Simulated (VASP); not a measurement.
CeSb: equation of state with PBE

CeSb:

```xyz
2
Lattice="4.0719 0.0000 0.0000 0.0000 4.0719 0.0000 0.0000 0.0000 3.3793" Properties=species:S:1:pos:R:3 pbc="T T T"
Ce    0.0000    0.0000    0.0000
Sb    2.0359    2.0359    1.6896
```

The cell comes from a database or a generator and needn't be the stable form of this composition.

| Item | Value |
| --- | --- |
| Program | VASP 6.6.1 |
| Task | equation of state |
| Functional | PBE |
| Potentials or basis | VASP PAW PBE potentials, release 64 (Ce, Sb) |
| Cutoff | 520 eV |
| k mesh | 7 × 7 × 8 |
| Occupations | fermi-dirac, width 0.05 eV |
| Spin | collinear spin, ferromagnetic start |
| Starting moments | [1.0, 0.0] μB |
| Further INCAR settings | ALGO = Normal; EDIFF = 1e-07; NBANDS = 20 |

* Equilibrium volume: 28.05 Å³/atom (rough: see the caveat)
* Bulk modulus at fixed shape and positions: 51 GPa (rough)

Energy against volume, from the lowest point:
| volume (Å³/atom) | energy (meV/atom) |
| --- | --- |
| 26.333 | 24.61 |
| 26.894 | 11.53 |
| 27.454 | 3.49 |
| 28.014 | 0.00 |
| 28.575 | 0.54 |
| 29.135 | 8.91 |
| 29.695 | 10.09 |

All runs of the series together: 16 min on 1 thread of Intel(R) Xeon(R) Platinum 8488C (Sapphire Rapids) (shared host).

Caveat: the fit is doubtful: noisy points or a state that changes with volume; the magnetic or orbital state may not be the lowest; the cell was scaled at fixed shape and fractional positions, which overstates the stiffness of a crystal with free parameters, most of all of layers and chains; without U or exact exchange the f levels are misplaced, which can shift volumes. The state reached can hang on the start; a lower one may exist.
